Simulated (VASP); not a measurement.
Here is a VASP 6.6.1 calculation.

The input INCAR:

```
SYSTEM = Ti2Ag
PREC = Accurate ; ENCUT = 520
EDIFF = 1E-6 ; ISMEAR = 0
SIGMA = 0.05 ; LREAL = .False.
LASPH = .True. ; NELM = 80
ALGO = Fast ; ISIF = 2
LWAVE = .False. ; LCHARG = .True.
LDIPOL = .True. ; IDIPOL = 3
DIPOL = 0.5 0.5 0.500 ; GGA = PE
LELF = .True. ; LVHAR = .True.
LVACPOTAV = .True.
```

KPOINTS

```
regular mesh
0
Gamma
  9 9 1
  0 0 0
```

POSCAR

```
Ti2Ag
1.0
    2.9453282400      0.0000000000      0.0000000000
    0.0000000000      2.9453282400      0.0000000000
    0.0000000000      0.0000000000     24.9678121088
Ti Ag
4 2
Direct
    0.0000000000      0.0000000000      0.3003867526
    0.0000000000      0.0000000000      0.4628300705
    0.5000000000      0.5000000000      0.5371699295
    0.5000000000      0.5000000000      0.6996132474
    0.5000000000      0.5000000000      0.3816084116
    0.0000000000      0.0000000000      0.6183915884
```

Potentials or basis: VASP PAW PBE potentials, release 64 (Ti_sv, Ag).

Launch:

```bash
$ cat potpaw_PBE.64/Ti_sv/POTCAR potpaw_PBE.64/Ag/POTCAR > POTCAR
$ mpirun -np 1 vasp_std > vasp.out
```

Problem. Predict the work function of the upper face.

Solution. 3.83 eV.

Problem. Estimate the work function of the lower face.

Solution. 3.83 eV.

Problem. What does it give for the band gap on the k mesh?

Solution. None (metal or under the smearing width).

Problem. Estimate the largest force.

Solution. 0.115 eV/Å.

Forces on the atoms (eV/Å):
```
Ti   0.000  0.000  0.078
Ti   0.000  0.000  0.004
Ti   0.000  0.000 -0.004
Ti   0.000  0.000 -0.078
Ag   0.000  0.000 -0.115
Ag   0.000  0.000  0.115
```

Timing: the VASP run behind this took 5.3 min (wall time) on one MPI rank of Intel Xeon 6975P-C (Granite Rapids). The host was shared with other jobs, which can slow a run.
